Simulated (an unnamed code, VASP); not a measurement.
## SrMn2As2: VASP beside the unnamed code

One calculation is typed for both programs; each brings its own data sets and cutoff. How far apart do they land? The cell is taken from a series of VASP runs on this material, whose earlier steps may have relaxed, scaled or displaced it; both programs get it as it stands.

Calculated with the unnamed code; plane waves, with VASP 6.6.1 beside it; relaxation of cell and atoms at PBEsol and single point at HSE06.

### 1. Starting point

It takes space group P-3m1 (No. 164, trigonal). Conventional cell: a = 4.076 Å, b = 4.076 Å, c = 7.351 Å, α = 90.00°, β = 90.00°, γ = 120.00°. Nearest to Sr lie 6 As at 3.14 Å. As has 4 Mn at 2.43 to 2.48 Å and 3 Sr at 3.14 Å nearest. Nearest to Mn lie 4 As at 2.43 to 2.48 Å. Farther neighbours are not listed.

As a file:

```xyz
5
Lattice="4.0763 0.0000 0.0000 -2.0382 3.5302 0.0000 0.0000 0.0000 7.3515" Properties=species:S:1:pos:R:3 pbc="T T T"
Sr    0.0000    0.0000    0.0000
As    0.0000    2.3535    2.0734
As    2.0382    1.1767    5.2780
Mn    0.0000    2.3535    4.5014
Mn    2.0382    1.1767    2.8500
```

### 2. VASP: relaxation of cell and atoms, PBEsol

The relaxed volume is the usual yardstick between codes: its relative difference is about their pressure difference at one cell divided by the bulk modulus.

Lines of VASP's logs that name or quote its potential files are left out.

Contents of INCAR:

```
SYSTEM = SrMn2As2
PREC = Accurate
ENCUT = 450
EDIFF = 1E-06
NELM = 100
ISMEAR = 1
SIGMA = 0.15
LREAL = .FALSE.
ALGO = Normal
GGA = PS
NBANDS = 31
ISPIN = 2
MAGMOM = 0 0 0 4 -4
LASPH = .TRUE.
LMAXMIX = 4
LORBIT = 11
LWAVE = .FALSE.
LCHARG = .FALSE.
KPAR = 8
IBRION = 2
NSW = 50
ISIF = 3
EDIFFG = -0.006
```

Contents of POSCAR:

```
SrMn2As2
1.0
    4.0763099881      0.0000000000      0.0000000000
   -2.0381549941      3.5301880034      0.0000000000
    0.0000000000      0.0000000000      7.3514670000
Sr As Mn
1 2 2
Direct
    0.0000000000      0.0000000000      0.0000000000
    0.3333333333      0.6666666667      0.2820430000
    0.6666666667      0.3333333333      0.7179570000
    0.3333333333      0.6666666667      0.6123170000
    0.6666666667      0.3333333333      0.3876830000
```

Contents of KPOINTS:

```
Automatic mesh
0
Gamma
8 8 4
0 0 0
```

Potentials, in the order of the species: Sr_sv, As and Mn_pv (PBE family, release 64).

Launch:

```bash
> mpirun -np 8 vasp_std
```

Numbers of over 12 decimals in the logs are rounded to 6 here.

The log of the run:

```text
[banner, memory and clock lines left out]
running    8 mpi-ranks, on    1 nodes
 distrk:  each k-point on    1 cores,    8 groups
 distr:  one band on    1 cores,    1 groups

 POSCAR found type information on POSCAR SrAsMn
 POSCAR found :  3 types and       5 ions
|                                                                             |
|           W    W    AA    RRRRR   N    N  II  N    N   GGGG   !!!           |
|           W    W   A  A   R    R  NN   N  II  NN   N  G    G  !!!           |
|           W    W  A    A  R    R  N N  N  II  N N  N  G       !!!           |
|           W WW W  AAAAAA  RRRRR   N  N N  II  N  N N  G  GGG   !            |
|           WW  WW  A    A  R   R   N   NN  II  N   NN  G    G                |
|           W    W  A    A  R    R  N    N  II  N    N   GGGG   !!!           |
|                                                                             |
|     For optimal performance we recommend to set                             |
|       NCORE = 2 up to number-of-cores-per-socket                            |
|     NCORE specifies how many cores store one orbital (NPAR=cpu/NCORE).      |
|     This setting can greatly improve the performance of VASP for DFT.       |
|     The default, NCORE=1 might be grossly inefficient on modern             |
|     multi-core architectures or massively parallel machines. Do your        |
|     Unfortunately you need to use the default for GW and RPA                |
|     calculations (for HF NCORE is supported but not extensively tested      |
|     yet).                                                                   |
|                                                                             |

|                                                                             |
|               ----> ADVICE to this user running VASP <----                  |
|                                                                             |
|     You enforced a specific xc type in the INCAR file but a different       |
|     [... a line on the potential file left out ...]
|     I HOPE YOU KNOW WHAT YOU ARE DOING!                                     |
|                                                                             |

 LDA part: xc-table for (Slater+PW92), standard interpolation
 POSCAR, INCAR and KPOINTS ok, starting setup
 FFT: planning ... GRIDC
 FFT: planning ... GRID_SOFT
 FFT: planning ... GRID
 WAVECAR not read
 entering main loop
       N       E                     dE             d eps       ncg     rms          rms(c)
DAV:   1     0.409210975806E+03    0.40921E+03   -0.22709E+04  4748   0.138E+03
DAV:   2    -0.733969103833E+01   -0.41655E+03   -0.39995E+03  4403   0.393E+02
DAV:   3    -0.365718197305E+02   -0.29232E+02   -0.28360E+02  5571   0.105E+02
DAV:   4    -0.376551625237E+02   -0.10833E+01   -0.10781E+01  6722   0.172E+01
DAV:   5    -0.376839252108E+02   -0.28763E-01   -0.28747E-01  5719   0.245E+00    0.294E+01
DAV:   6    -0.403949485963E+02   -0.27110E+01   -0.71610E+01  5857   0.653E+01    0.313E+01
DAV:   7    -0.339443413480E+02    0.64506E+01   -0.44698E+01  5401   0.589E+01    0.136E+01
DAV:   8    -0.341110673213E+02   -0.16673E+00   -0.38206E+00  5143   0.105E+01    0.808E+00
DAV:   9    -0.339270919411E+02    0.18398E+00   -0.11877E+00  5864   0.881E+00    0.249E+00
DAV:  10    -0.339441629886E+02   -0.17071E-01   -0.20185E-01  6173   0.239E+00    0.918E-01
DAV:  11    -0.339498924268E+02   -0.57294E-02   -0.20320E-02  5335   0.108E+00    0.365E-01
DAV:  12    -0.339512447394E+02   -0.13523E-02   -0.49662E-03  5840   0.429E-01    0.193E-01
DAV:  13    -0.339512117317E+02    0.33008E-04   -0.79849E-04  5838   0.263E-01    0.753E-02
DAV:  14    -0.339512240320E+02   -0.12300E-04   -0.46593E-04  5858   0.137E-01    0.398E-02
DAV:  15    -0.339512284752E+02   -0.44433E-05   -0.34074E-05  4858   0.358E-02    0.216E-02
DAV:  16    -0.339512272635E+02    0.12117E-05   -0.80972E-06  5532   0.259E-02    0.104E-02
DAV:  17    -0.339512269886E+02    0.27491E-06   -0.90842E-06  5363   0.205E-02
   1 F= -.33951227E+02 E0= -.33950752E+02  d E =-.339512E+02  mag=     0.0000
[... from here on, the cycles between the ionic steps are left out ...]
   5 F= -.33989190E+02 E0= -.33989115E+02  d E =-.698334E-02  mag=     0.0000
   6 F= -.33989207E+02 E0= -.33989154E+02  d E =-.700063E-02  mag=     0.0000
   7 F= -.33990094E+02 E0= -.33989990E+02  d E =-.886860E-03  mag=    -0.0000
   8 F= -.33990107E+02 E0= -.33989994E+02  d E =-.899810E-03  mag=     0.0000
   9 F= -.33990056E+02 E0= -.33989930E+02  d E =-.848134E-03  mag=    -0.0000
  10 F= -.33990096E+02 E0= -.33989980E+02  d E =-.888354E-03  mag=     0.0000
  11 F= -.33990106E+02 E0= -.33989994E+02  d E =-.898765E-03  mag=     0.0000
  12 F= -.33990088E+02 E0= -.33989992E+02  d E =0.178052E-04  mag=     0.0000
  13 F= -.33990108E+02 E0= -.33990004E+02  d E =-.207415E-05  mag=    -0.0000
 curvature:  -0.44 expect dE=-0.285E-04 dE for cont linesearch -0.215E-04
 ZBRENT: interpolating
 opt :   0.4882  next Energy=   -33.990120 (dE=-0.141E-04)
 bond charge predicted
       N       E                     dE             d eps       ncg     rms          rms(c)
DAV:   1    -0.339903310183E+02   -0.22287E-03   -0.30896E-03  4682   0.571E-01    0.147E-01
DAV:   2    -0.339903474623E+02   -0.16444E-04   -0.25067E-03  5206   0.540E-01    0.178E-01
DAV:   3    -0.339901232833E+02    0.22418E-03   -0.60360E-04  5220   0.277E-01    0.237E-02
DAV:   4    -0.339901191219E+02    0.41614E-05   -0.62750E-05  6632   0.411E-02    0.200E-02
DAV:   5    -0.339901159390E+02    0.31829E-05   -0.17954E-05  5982   0.360E-02    0.142E-02
DAV:   6    -0.339901161574E+02   -0.21839E-06   -0.89818E-07  2974   0.560E-03
  14 F= -.33990116E+02 E0= -.33990007E+02  d E =-.991595E-05  mag=    -0.0000
 curvature:  -0.24 expect dE=-0.555E-05 dE for cont linesearch -0.248E-05
 trial: gam= 0.00000 g(F)=  0.346E-05 g(S)=  0.193E-04 ort =-0.283E-04 (trialstep = 0.109E+01)
 search vector abs. value=  0.227E-04
 reached required accuracy - stopping structural energy minimisation
```

From OUTCAR (step 2):

```text
ion  position               nearest neighbor table
   1  0.000  0.000  0.000-   2 3.14   3 3.14   3 3.14   2 3.14   3 3.14   2 3.14   4 3.70   5 3.70
                             5 3.70   4 3.70   4 3.70   5 3.70
   2  0.333  0.667  0.282-   4 2.43   5 2.48   5 2.48   5 2.48   1 3.14   1 3.14   1 3.14
   3  0.667  0.333  0.718-   5 2.43   4 2.48   4 2.48   4 2.48   1 3.14   1 3.14   1 3.14
   4  0.333  0.667  0.612-   2 2.43   3 2.48   3 2.48   3 2.48   5 2.88   5 2.88   5 2.88   1 3.70
                             1 3.70   1 3.70
   5  0.667  0.333  0.388-   3 2.43   2 2.48   2 2.48   2 2.48   4 2.88   4 2.88   4 2.88   1 3.70
                             1 3.70   1 3.70

  LATTYP: Found a hexagonal cell.
 ALAT       =     4.0763099881
 C/A-ratio  =     1.8034612239

 Subroutine GETGRP returns: Found 12 space group operations
 (whereof 12 operations were pure point group operations)

The static configuration has the point symmetry D_3d.

 Found     35 irreducible k-points:

   k-points           NKPTS =     35   k-points in BZ     NKDIM =     35   number of bands    NBANDS=     31

   dimension x,y,z NGX =    28 NGY =   28 NGZ =   54
   dimension x,y,z NGXF=    56 NGYF=   56 NGZF=  108

   ENCUT  =  450.0 eV  33.07 Ry    5.75 a.u.   7.05  7.05 12.72*2*pi/ulx,y,z

   NELECT =      46.0000    total number of electrons

 k-points in reciprocal lattice and weights: Automatic mesh
   0.00000000  0.00000000  0.00000000       0.004
   0.12500000  0.00000000  0.00000000       0.023
   0.25000000  0.00000000  0.00000000       0.023
   0.37500000  0.00000000  0.00000000       0.023
   0.50000000  0.00000000  0.00000000       0.012
   0.12500000  0.12500000  0.00000000       0.023
   0.25000000  0.12500000  0.00000000       0.047
   0.37500000  0.12500000  0.00000000       0.047
   0.25000000  0.25000000  0.00000000       0.023
[...]
0.25000000  0.25000000  0.50000000       0.023
   0.37500000  0.25000000  0.50000000       0.023

 average (electrostatic) potential at core
       1 -35.8807       2 -48.9659       3 -48.9659       4 -69.5978       5 -69.5978

 E-fermi :   5.0414

 spin component 1
 k-point     1 :       0.0000    0.0000    0.0000
  band No.  band energies     occupation
    ...
     17       1.9506      1.00000
     18       1.9506      1.00000
     19       3.2369      1.00000
     20       3.2369      1.00000
     21       4.4086      1.00000
     22       5.2443     -0.03336
     23       5.2443     -0.03336
     24       6.0951     -0.00000
     25       6.0951     -0.00000
     26       6.5446     -0.00000
    ...

 k-point     2 :       0.1250    0.0000    0.0000
  band No.  band energies     occupation
    ...
     19       3.0404      1.00000
     20       3.2231      1.00000
     21       4.3522      1.00000
     22       4.7239      1.00538
     23       5.0183      0.62855
     24       5.5596     -0.00001
     25       6.1063     -0.00000
     26       6.7318     -0.00000
     27       7.0349     -0.00000
     28       7.4783     -0.00000
    ...

 k-point     3 :       0.2500    0.0000    0.0000
  band No.  band energies     occupation
    ...
     19       2.7496      1.00000
     20       3.1900      1.00000
     21       3.7720      1.00000
     22       4.2287      1.00000
     23       4.5086      1.00000
     24       5.1383      0.06046
     25       6.1227     -0.00000
     26       6.2689     -0.00000
     27       6.8201     -0.00000
     28       7.0964     -0.00000
    ...

 k-point     4 :       0.3750    0.0000    0.0000
  band No.  band energies     occupation
    ...
     20       3.1562      1.00000
     21       3.2206      1.00000
     22       3.8517      1.00000
     23       4.0204      1.00000
     24       4.9531      0.91507
     25       5.9953     -0.00000
     26       6.0672     -0.00000
     27       6.1784     -0.00000
     28       6.8624     -0.00000
     29       7.9970     -0.00000
    ...

 k-point     5 :       0.5000    0.0000    0.0000
  band No.  band energies     occupation
    ...
     20       2.9196      1.00000
     21       3.1407      1.00000
     22       3.6302      1.00000
     23       3.8086      1.00000
     24       4.9360      0.96093
     25       5.8392     -0.00000
     26       5.9913     -0.00000
     27       6.0160     -0.00000
     28       6.8034     -0.00000
     29       7.9919     -0.00000
    ...

 k-point     6 :       0.1250    0.1250    0.0000
  band No.  band energies     occupation
    ...
     19       2.8414      1.00000
     20       3.1389      1.00000
     21       4.0684      1.00000
     22       4.1819      1.00000
     23       4.6299      1.00036
     24       5.2934     -0.01942
     25       6.0934     -0.00000
     26       6.4130     -0.00000
     27       6.8756     -0.00000
     28       7.3074     -0.00000
    ...

  Total       -0.0271968     -0.0271968     -0.0228076      0.0000000      0.0000000      0.0000000
  in kB       -0.4130337     -0.4130337     -0.3463765      0.0000000      0.0000000      0.0000000
  external PRESSURE =      -0.3908146 kB  Pullay stress =       0.0000000 kB

  energy-cutoff  :      450.00
  volume of cell :      105.50
      direct lattice vectors                 reciprocal lattice vectors
     4.120277227 -0.000000000 -0.000000000     0.242702116  0.140124132  0.000000000
    -2.060138614  3.568264749  0.000000000     0.000000000  0.280248264 -0.000000000
    -0.000000000  0.000000000  7.175610901     0.000000000 -0.000000000  0.139360957

 POSITION                                       TOTAL-FORCE (eV/Angst)
 -----------------------------------------------------------------------------------
      0.00000      0.00000      0.00000         0.000000      0.000000      0.000000
     -0.00000      2.37884      1.99451         0.000000     -0.000000     -0.003415
      2.06014      1.18942      5.18110        -0.000000      0.000000      0.003415
     -0.00000      2.37884      4.37790         0.000000     -0.000000     -0.004914
      2.06014      1.18942      2.79771        -0.000000      0.000000      0.004914
 -----------------------------------------------------------------------------------
    total drift:                                0.000000      0.000000     -0.000000

  FREE ENERGIE OF THE ION-ELECTRON SYSTEM (eV)
  ---------------------------------------------------
  free  energy   TOTEN  =       -33.9901161574 eV

  energy  without entropy=      -33.9897890654  energy(sigma->0) =      -33.99000713

 reached required accuracy - stopping structural energy minimisation

 total charge
# of ion       s       p       d       tot
------------------------------------------
    1        2.014   5.752   0.255   8.021
    2        1.203   1.644   0.039   2.886
    3        1.203   1.644   0.039   2.886
    4        0.295   6.263   5.029  11.587
    5        0.295   6.263   5.029  11.587
--------------------------------------------------
tot          5.010  21.566  10.391  36.967

 magnetization (x)
# of ion       s       p       d       tot
------------------------------------------
    1        0.000   0.000   0.000   0.000
    2       -0.001   0.023  -0.008   0.014
    3        0.001  -0.023   0.008  -0.014
    4        0.040   0.053   3.348   3.441
    5       -0.040  -0.053  -3.348  -3.441
--------------------------------------------------
tot          0.000   0.000   0.000   0.000

[... 1 further part left out ...]
```

CONTCAR:

```
SrMn2As2
   1.00000000000000
     4.1202772270631378   -0.0000000000006242   -0.0000000000000000
    -2.0601386135826494    3.5682647492768176    0.0000000000000000
    -0.0000000000000000    0.0000000000000000    7.1756109008884295
  Sr              As              Mn
     1     2     2
Direct
     0.0000000000000000    0.0000000000000000    0.0000000000000000
     0.3333333332999970    0.6666666667000030    0.2779565089632976
     0.6666666667000030    0.3333333332999970    0.7220434910367024
     0.3333333332999970    0.6666666667000030    0.6101080522361856
     0.6666666667000030    0.3333333332999970    0.3898919477638143
```

The run keeps the 12 symmetry operations of its start, so it cannot find a distortion of lower symmetry.

(Part 1 of 2 ends here.)

[Lines on the potential files, build, host, timing and source positions are cut from VASP's logs without a mark.]

[Logs are printed without paths, hosts, clocks, repeated set-up lines and the standing remarks that a program may print on its own settings, such as how far it seeks lower states.]

[Hosts, paths, dates, database ids (printed as entryN), source tags and the programs' standing remarks are cut or masked in the printed files.]
